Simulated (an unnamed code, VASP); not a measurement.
# Cross-check of ZrS2 between VASP and the unnamed code, part 2 of 2

One calculation is typed for both programs; each brings its own data sets and cutoff. How far apart do they land? The cell is taken from a series of VASP runs on this material, whose earlier steps may have relaxed, scaled or displaced it; both programs get it as it stands.

VASP 6.6.1 and the unnamed code.

So far: The structure; VASP: band structure, PBE0.

## Step 3: unnamed code: band structure, PBE0

Level of this step: the unnamed code beside VASP: Kohn-Sham DFT, plane waves, PBE0 (unnamed code).

The unnamed code runs on its default PAW (the set named soft_2) files.

The same cell, functional, mesh and smearing now go to the unnamed code, which takes its cutoff from its data sets.

The input, input.yaml:

```yaml
crystal:
  lattice:
    - [3.6614999931, 0.0, 0.0]
    - [-1.8307499965, 3.17095201, 0.0]
    - [0.0, 0.0, 5.827]
  atoms:
    - { symbol: Zr, position: [0.0, 0.0, 0.0] }
    - { symbol: S, position: [0.3333333333, 0.6666666667, 0.23790997] }
    - { symbol: S, position: [0.6666666667, 0.3333333333, 0.76209003] }
hamiltonian:
  xc: pbe0
  pseudopotentials: { kind: paw }
kpoints:
  mp_grid: { grid: [5, 5, 3] }
  band_path:
    path:
      - [0.0, 0.0, 0.0]
      - [0.11111, 0.0, 0.0]
      - [0.44444, 0.0, 0.0]
      - [0.38889, 0.22222, 0.0]
      - [0.18519, 0.18519, 0.0]
      - [0.0, 0.0, 0.11111]
      - [0.0, 0.0, 0.5]
      - [0.44444, 0.0, 0.5]
      - [0.5, 0.0, 0.5]
      - [0.38889, 0.22222, 0.5]
      - [0.18519, 0.18519, 0.5]
      - [0.5, 0.0, 0.38889]
      - [0.33333, 0.33333, 0.0]
      - [0.33333, 0.33333, 0.5]
    npoints: 1
scf:
  occupations: { method: gaussian, width: 0.03 }
  n_extra_bands: 7
output:
  forces: true
  stress: true
  eigenvalues: true
```

The run is started by

```console
dft run input.yaml --threads 4 --pin off --max-ram 9216MiB --backend cpu --events-out ev --progress --plain --runs-dir out
```

Numbers of over 12 decimals in the logs are rounded to 6 here.

What it wrote:

```text
Warning: output.stress: scf.convergence.dr2_threshold = 1e-7 eV (the SCF's general default) is looser than the 3e-10 eV advised for a printed stress (1e-10 eV for each atom of the cell: 3). What an SCF threshold leaves in a stress goes as its square root, and in the free energy as the threshold itself, and one threshold admits the most on a small cell: [figures from the program's tests cut] Set scf.convergence.dr2_threshold to 3e-10 eV or tighter. The threshold is an SCF's pass mark: one that does not reach it within its budget of iterations ends unconverged, or closes short of it on a stop that the run arms, and scf.convergence.dr2_threshold's page says what that costs each kind of run
Warning: output.stress: scf.exx.energy_threshold = 1e-6 eV is looser than the 3e-8 eV advised for a stress under a hybrid functional (1e-8 eV for each atom of the cell: 3). Every SCF of the exchange loop can meet its threshold on dr2 while the loop round them stops early: no threshold on dr2 bounds what that leaves in the stress. Set scf.exx.energy_threshold to 3e-8 eV or tighter. The threshold is the loop's pass mark: a loop that does not reach it within its budget of cycles ends unconverged, and scf.exx.energy_threshold's page has the law
scf.n_extra_bands = 7 over 12 filled bands (N_el = 24.0): the run solves 19 bands
Engine: dft, aarch64-unknown-linux-gnu
Pseudopotentials: kind: paw
Pseudopotential: Zr, paw, valence charge 12, recommended cutoff 420 eV (normal), Zr.paw
Pseudopotential: S, paw, valence charge 6, recommended cutoff 420 eV (normal), S.paw
Functional definition: PBE0
  parameter a = 0.25
  parameter kappa = 0.804
  parameter beta = 0.066725
  exchange = (1 - a)*pbe_x(kappa = kappa, mu = beta*pi^2/3) + a*exact_x
  correlation = pbe_c(beta = beta)
Crystal: 3 atoms, lattice volume = 67.654 Å³
Basis set: ecut = 420 eV, 1327 PW (Γ), exchange–correlation on 50×50×80 points (8 copies of the dense FFT grid, shifted against one another)
Bands: 19, of which v1, the nominal top of the filled ones, is band 12 counted from 1 (11 counted from 0)
Symmetry: 12 space group operations
Space group: P-3m1 (ITA 164), of the structure as read, at distance tolerance 4.1e-5 Å
k-points: 12 of 75
Non-local potential: Zr, projectors of the file, l = 0: 3, l = 1: 2, l = 2: 2, l = 3: 2
Non-local potential: S, projectors of the file, l = 0: 2, l = 1: 2, l = 2: 2
PAW form: soft (Blöchl's): semilocal exchange-correlation on the pseudo side does not see the compensation charge
PAW frozen core: Zr, regenerated for the run's functional, and the local potential with it (the file was generated under x = pbe(κ = 0.804, μ = 0.219515), c = pbe(β = 0.066725))
PAW frozen core: S, regenerated for the run's functional, and the local potential with it (the file was generated under x = pbe(κ = 0.804, μ = 0.219515), c = pbe(β = 0.066725))
PAW one-centre angular grid: Zr, 590 points (default); XC on 64 Gauss nodes
PAW one-centre angular grid: S, 110 points (default); XC on 64 Gauss nodes
Initial density: superposition of atomic densities (neutral atoms: chi_scale 0, normalization atom), corrected by the library's trained network
Initial wavefunctions: pseudopotential atomic-orbital guess
Functional: x = pbe(κ = 0.804, μ = 0.219515), c = pbe(β = 0.066725), warm-up for x = 0.75 pbe(κ = 0.804, μ = 0.219515) + 0.25 exact, c = pbe(β = 0.066725)
SCF iter   1: F=—  HF=-5992.533474 eV  |F-HF|=—  |Δ(HF+E_count)|=         —  Δρ=1.58e-3  dr2=2.20e-3  ethr=1.77e-3  ⟨swp⟩=10.7  Hψ=1076  notcnv=0
preconditioner: auto → none  [insulator: Δε(μ)=1.145 eV  Ē_g=9.635 eV  σ=0.030 eV  W_gap=1.00  n_scr=22 (ndim 8)  ℏωp=18.1 eV  f_vac=0.020  D(μ)=0.00/eV (n_scr^D=0)]
SCF iter   2: F=—  HF=-5992.532923 eV  |F-HF|=—  |Δ(HF+E_count)|=   5.51e-4  Δρ=7.19e-4  dr2=7.58e-4  ethr=9.18e-6  ⟨swp⟩=4.2  Hψ=655  notcnv=0  defer=2
SCF iter   3: F=—  HF=-5992.532931 eV  |F-HF|=—  |Δ(HF+E_count)|=   7.96e-6  Δρ=4.78e-4  dr2=2.28e-4  ethr=3.16e-6  ⟨swp⟩=3.0  Hψ=430  notcnv=0
SCF iter   4: F=-5992.533036 eV  HF=-5992.532988 eV  |F-HF|=4.78e-5  |Δ(HF+E_count)|=   5.69e-5  Δρ=2.33e-4  dr2=2.67e-5  ethr=9.48e-7  ⟨swp⟩=2.0  Hψ=380  notcnv=0
SCF 1 stopped early in 4 iterations: F = -5992.533036 eV  dr2 = 2.67e-5
  greatest PAW one-centre occupation: 0.995 electrons in one spin orbital (limit 2), on the Zr atom at site 0 (counted from 0), in its partial waves of l = 0
Initial density: handed on by an earlier stage of this run
Initial wavefunctions: those handed on with the density
Functional: x = 0.75 pbe(κ = 0.804, μ = 0.219515) + 0.25 exact, c = pbe(β = 0.066725)
Frozen-core exchange: fock
SCF iter   1: F=—  HF=-5996.362118 eV  |F-HF|=—  |Δ(HF+E_count)|=         —  Δρ=8.60e-3  dr2=1.37e-1  ethr=1.11e-6  ⟨swp⟩=9.2  Hψ=1238  notcnv=0
preconditioner: auto → none  [insulator: Δε(μ)=2.830 eV  Ē_g=12.083 eV  σ=0.030 eV  W_gap=1.00  n_scr=22 (ndim 8)  ℏωp=18.1 eV  f_vac=0.020  D(μ)=0.00/eV (n_scr^D=0)]
SCF iter   2: F=—  HF=-5996.338639 eV  |F-HF|=—  |Δ(HF+E_count)|=   2.35e-2  Δρ=5.56e-3  dr2=7.18e-2  ethr=1.11e-6  ⟨swp⟩=5.0  Hψ=989  notcnv=0
SCF iter   3: F=—  HF=-5996.323483 eV  |F-HF|=—  |Δ(HF+E_count)|=   1.52e-2  Δρ=1.63e-3  dr2=4.74e-3  ethr=1.11e-6  ⟨swp⟩=4.8  Hψ=860  notcnv=0
SCF iter   4: F=—  HF=-5996.339391 eV  |F-HF|=—  |Δ(HF+E_count)|=   1.59e-2  Δρ=1.50e-3  dr2=2.54e-3  ethr=1.11e-6  ⟨swp⟩=4.0  Hψ=644  notcnv=0
SCF iter   5: F=—  HF=-5996.338700 eV  |F-HF|=—  |Δ(HF+E_count)|=   6.91e-4  Δρ=3.88e-4  dr2=1.43e-4  ethr=1.11e-6  ⟨swp⟩=3.0  Hψ=575  notcnv=0
SCF iter   6: F=—  HF=-5996.339175 eV  |F-HF|=—  |Δ(HF+E_count)|=   4.75e-4  Δρ=2.29e-4  dr2=4.18e-5  ethr=2.03e-7  ⟨swp⟩=3.8  Hψ=522  notcnv=0
iter 7 solved again at ethr=6.99e-10 eV; its pass at ethr=1.41e-7 eV (dr2=1.68e-7 eV) is discarded
SCF iter   7: F=-5996.339164 eV  HF=-5996.339164 eV  |F-HF|=4.62e-8  |Δ(HF+E_count)|=   1.08e-5  Δρ=1.65e-5  dr2=4.38e-6  ethr=6.99e-10  ⟨swp⟩=4.4  Hψ=1048  notcnv=0  defer=4
SCF 2 stopped early in 7 iterations: F = -5996.339164 eV  dr2 = 4.38e-6
  Residual-converged pass: ⟨swp⟩=3.0  Hψ=479  notcnv=0  max |occ|·‖R‖ = 6.4e-6 eV (tolerance 6.7e-6 eV)  dr2=4.38e-6  dr2_onsite=3.72e-9  max |Δocc| = 0.0e0
  greatest PAW one-centre occupation: 0.993 electrons in one spin orbital (limit 2), on the Zr atom at site 0 (counted from 0), in its partial waves of l = 0
hybrid outer 1: dexx = +1.912e-2 eV, tail = 1.95e-5 eV
Frozen-core exchange: fock
SCF iter   1: F=—  HF=-5996.339126 eV  |F-HF|=—  |Δ(HF+E_count)|=         —  Δρ=4.72e-5  dr2=1.25e-6  ethr=4.06e-7  ⟨swp⟩=4.2  Hψ=499  notcnv=0
preconditioner: auto → none  [insulator: Δε(μ)=2.656 eV  Ē_g=11.940 eV  σ=0.030 eV  W_gap=1.00  n_scr=22 (ndim 8)  ℏωp=18.1 eV  f_vac=0.021  D(μ)=0.00/eV (n_scr^D=0)]
SCF iter   2: F=—  HF=-5996.339126 eV  |F-HF|=—  |Δ(HF+E_count)|=   7.63e-7  Δρ=2.23e-5  dr2=1.73e-7  ethr=4.35e-9  ⟨swp⟩=3.7  Hψ=470  notcnv=0
SCF iter   3: F=—  HF=-5996.339126 eV  |F-HF|=—  |Δ(HF+E_count)|=   4.18e-8  Δρ=8.29e-6  dr2=2.60e-8  ethr=6.55e-10  ⟨swp⟩=3.2  Hψ=406  notcnv=0  defer=3
SCF iter   4: F=—  HF=-5996.339126 eV  |F-HF|=—  |Δ(HF+E_count)|=   8.31e-8  Δρ=3.54e-6  dr2=1.11e-8  ethr=4.96e-11  ⟨swp⟩=4.2  Hψ=643  notcnv=0  defer=3
SCF iter   5: F=-5996.339126 eV  HF=-5996.339126 eV  |F-HF|=3.82e-11  |Δ(HF+E_count)|=   3.03e-9  Δρ=3.29e-7  dr2=6.29e-10  ethr=4.17e-11  ⟨swp⟩=2.8  Hψ=413  notcnv=0
SCF 3 converged in 5 iterations: F = -5996.339126 eV  dr2 = 6.29e-10
  Residual-converged pass: ⟨swp⟩=3.6  Hψ=517  notcnv=0  max |occ|·‖R‖ = 5.3e-7 eV (tolerance 5.4e-7 eV)  dr2=6.36e-10  dr2_onsite=1.69e-12  max |Δocc| = 0.0e0
hybrid outer 2: dexx = +1.338e-6 eV, tail = 5.98e-9 eV, Δε = 6.47e-4 eV (about 1.23e-5 eV left of the loop's levels), ΔF = 6.69e-3 eV/Å (tail 5.57e-4)
NSCF: frozen V_eff on 14 k-points
hybrid SCF converged: 2 outer / 12 inner (+4 warm-up), last move |dexx| = 1.34e-6 eV, tail = 5.98e-9 eV
Stability not checked: this state was not tested for a lower state beside it, because the functional holds exact exchange (a hybrid, or Hartree-Fock), whose exchange loop this test does not read (fock_operator; see scf.lower_state_search)
Free energy (F): -5996.339127 eV
Frozen-core exchange: fock
Harris-Foulkes:  -5996.339127 eV  (|F-HF|=3.82e-11)
Internal energy: -5996.339127 eV  (E = F + TS)
E sigma→0 (E₀):  -5996.339127 eV
Fermi energy:    7.601666 eV
--- Per-component energies (eV) ---
  E_band       = -213.448049
  E_kinetic    = 548.401693
  E_local      = -1327.272284  (includes V_loc(G=0)·N_el)
  E_nonlocal   = 132.923638
  E_hartree    = 467.383427
  E_xc         = -275.998234
  E_vxc        = -284.747353  (∫ρ·V_xc dr)
  E_exx        = -64.221398  (= α·E_x^exact, valence–valence)
  E_paw        = -4174.662054  (= ΣΔE_a)
  E_vpaw       = -89.078262  (= ΣTr[D̂ρ^β])
  E_aug_tail   = 0.000025  (compensation charges beyond the density's cutoff)
  E_ewald      = -1302.336973
  E_core_change = -0.556964  (= ΣΔE_core)
  E_smearing   = -0.000000  (= −TS)
  E_closure    = -0.000000  (closes the sum)
  Σ components = -5996.339127   (vs F -5996.339127, Δ=0.00e0)
--- Forces (eV/Å), atoms counted from 1 ---
  atom   1  Zr    -0.00000000     0.00000000     0.00000000
  atom   2  S      0.00000000     0.00000000     0.58104648
  atom   3  S     -0.00000000     0.00000000    -0.58104648
  max |Σ_I F_I| component: 9.25e-18 eV/Å
--- Stress (GPa, compression-positive) ---
        3.763233       0.000000       0.000000
        0.000000       3.763233      -0.000000
        0.000000      -0.000000       5.251516
  P = ⅓ Tr σ = 4.2593 GPa (42.593 kbar)
--- Band table (eV; the first three rows and the last of 12) ---
  k-point 0: bands = [... 8 lower, 2.7915, 6.1054, 6.1054, 6.2742, 9.3806, 9.3806, 10.5724, 13.2274, ... 3 higher]
  k-point 1: bands = [... 8 lower, 2.8193, 4.9185, 6.0045, 6.0045, 9.3512, 9.3512, 10.8665, 13.5438, ... 3 higher]
  k-point 2: bands = [... 8 lower, 3.0548, 4.0494, 5.2714, 6.1402, 9.4388, 10.4266, 10.9604, 12.7202, ... 3 higher]
  k-point 11: bands = [... 8 lower, 3.3521, 3.6842, 4.0974, 4.7842, 9.7423, 11.1811, 11.2950, 13.1068, ... 3 higher]
```

It took 39 s on 4 threads of Arm Neoverse V2, shared host; peak memory 1 GiB; 2.4 min of CPU time.

In the SCF lines HF is the Harris–Foulkes energy and dr2 the Hartree energy of the density residual, in eV; the loop may stop once dr2 is under the threshold and the program's other checks hold. Hψ counts applications of the Hamiltonian.

## Step 4: Differences

Known differences besides the potentials themselves: exact exchange at q = 0 is treated differently, which shows on coarse meshes; VASP keeps PBE cores, the unnamed code makes them for the functional; the cutoff is 420 eV in the unnamed code and 350 eV in VASP; VASP takes a coarser grid for exact exchange (PRECFOCK = Fast). Total energies have different zeros and are not compared.

The two programs side by side:

| quantity | unnamed code | VASP | difference |
| --- | --- | --- | --- |
| gap over the path points (eV) | 2.505 | 2.504 | +0.001 |

Forces (eV/Å; atoms numbered as in POSCAR):

| atom | unnamed code x, y, z | VASP x, y, z |
| --- | --- | --- |
| Zr1 | 0.000, 0.000, 0.000 | 0.000, 0.000, 0.000 |
| S2 | 0.000, 0.000, 0.581 | 0.000, 0.000, 0.590 |
| S3 | 0.000, 0.000, -0.581 | 0.000, 0.000, -0.590 |

Levels at points of the path, from each program's valence-band top (eV; 4 filled, then empty):

| k (reciprocal lattice) | unnamed code | VASP |
| --- | --- | --- |
| 0.000 0.000 0.000 | -3.53 -0.21 -0.21 -0.04 3.06 3.06 4.25 | -3.52 -0.22 -0.22 -0.04 3.07 3.07 4.26 |
| 0.111 0.000 0.000 | -3.43 -1.05 -0.56 0.00 3.18 3.50 4.37 | -3.42 -1.04 -0.56 0.00 3.19 3.50 4.37 |
| 0.444 0.000 0.000 | -3.05 -2.85 -1.93 -1.57 2.71 4.99 5.28 | -3.04 -2.86 -1.93 -1.57 2.71 5.00 5.29 |
| 0.389 0.222 0.000 | -3.17 -2.51 -2.49 -1.74 3.60 4.92 4.95 | -3.17 -2.52 -2.50 -1.74 3.61 4.93 4.95 |
| 0.185 0.185 0.000 | -3.68 -2.80 -2.13 -0.77 3.54 4.26 5.28 | -3.68 -2.80 -2.13 -0.78 3.54 4.25 5.29 |
| 0.000 0.000 0.111 | -3.52 -0.25 -0.23 -0.23 3.06 3.06 4.32 | -3.52 -0.25 -0.23 -0.23 3.07 3.07 4.32 |
| 0.000 0.000 0.500 | -3.49 -1.97 -0.35 -0.35 3.02 3.02 4.60 | -3.48 -1.96 -0.35 -0.35 3.03 3.03 4.60 |
| 0.444 0.000 0.500 | -3.19 -2.51 -1.32 -0.96 2.54 4.98 5.25 | -3.19 -2.51 -1.32 -0.96 2.54 4.99 5.26 |
| 0.500 0.000 0.500 | -3.20 -2.60 -1.31 -0.93 2.50 5.00 5.29 | -3.19 -2.60 -1.31 -0.93 2.50 5.01 5.30 |
| 0.389 0.222 0.500 | -3.04 -2.66 -2.15 -1.56 3.52 4.79 4.95 | -3.04 -2.66 -2.16 -1.57 3.52 4.79 4.95 |

The forces differ by 4.2 meV/Å r.m.s., which is 1.5 % of the r.m.s. force of 0.28 eV/Å (both taken over all components). Among the levels compared at these points, filled levels agree within 11 meV and empty ones within 11 meV.

## Step 5: What came out

| Quantity | Value |
| --- | --- |
| difference in gap over the path points (band structure, PBE0) | 0.0012 eV |

The difference in gap over the path points is 0.0012 eV (band structure, PBE0), within the 0.08 eV picked in this series as the mark of a large difference. Such differences can come from data sets, numerical settings and the points named under the comparisons, not from the functional's error against experiment.

[Lines on the potential files, build, host, timing and source positions are cut from VASP's logs without a mark.]

[Logs are printed without paths, hosts, clocks, repeated set-up lines and the standing remarks that a program may print on its own settings, such as how far it seeks lower states.]

[Hosts, paths, dates, database ids (printed as entryN), source tags and the programs' standing remarks are cut or masked in the printed files.]
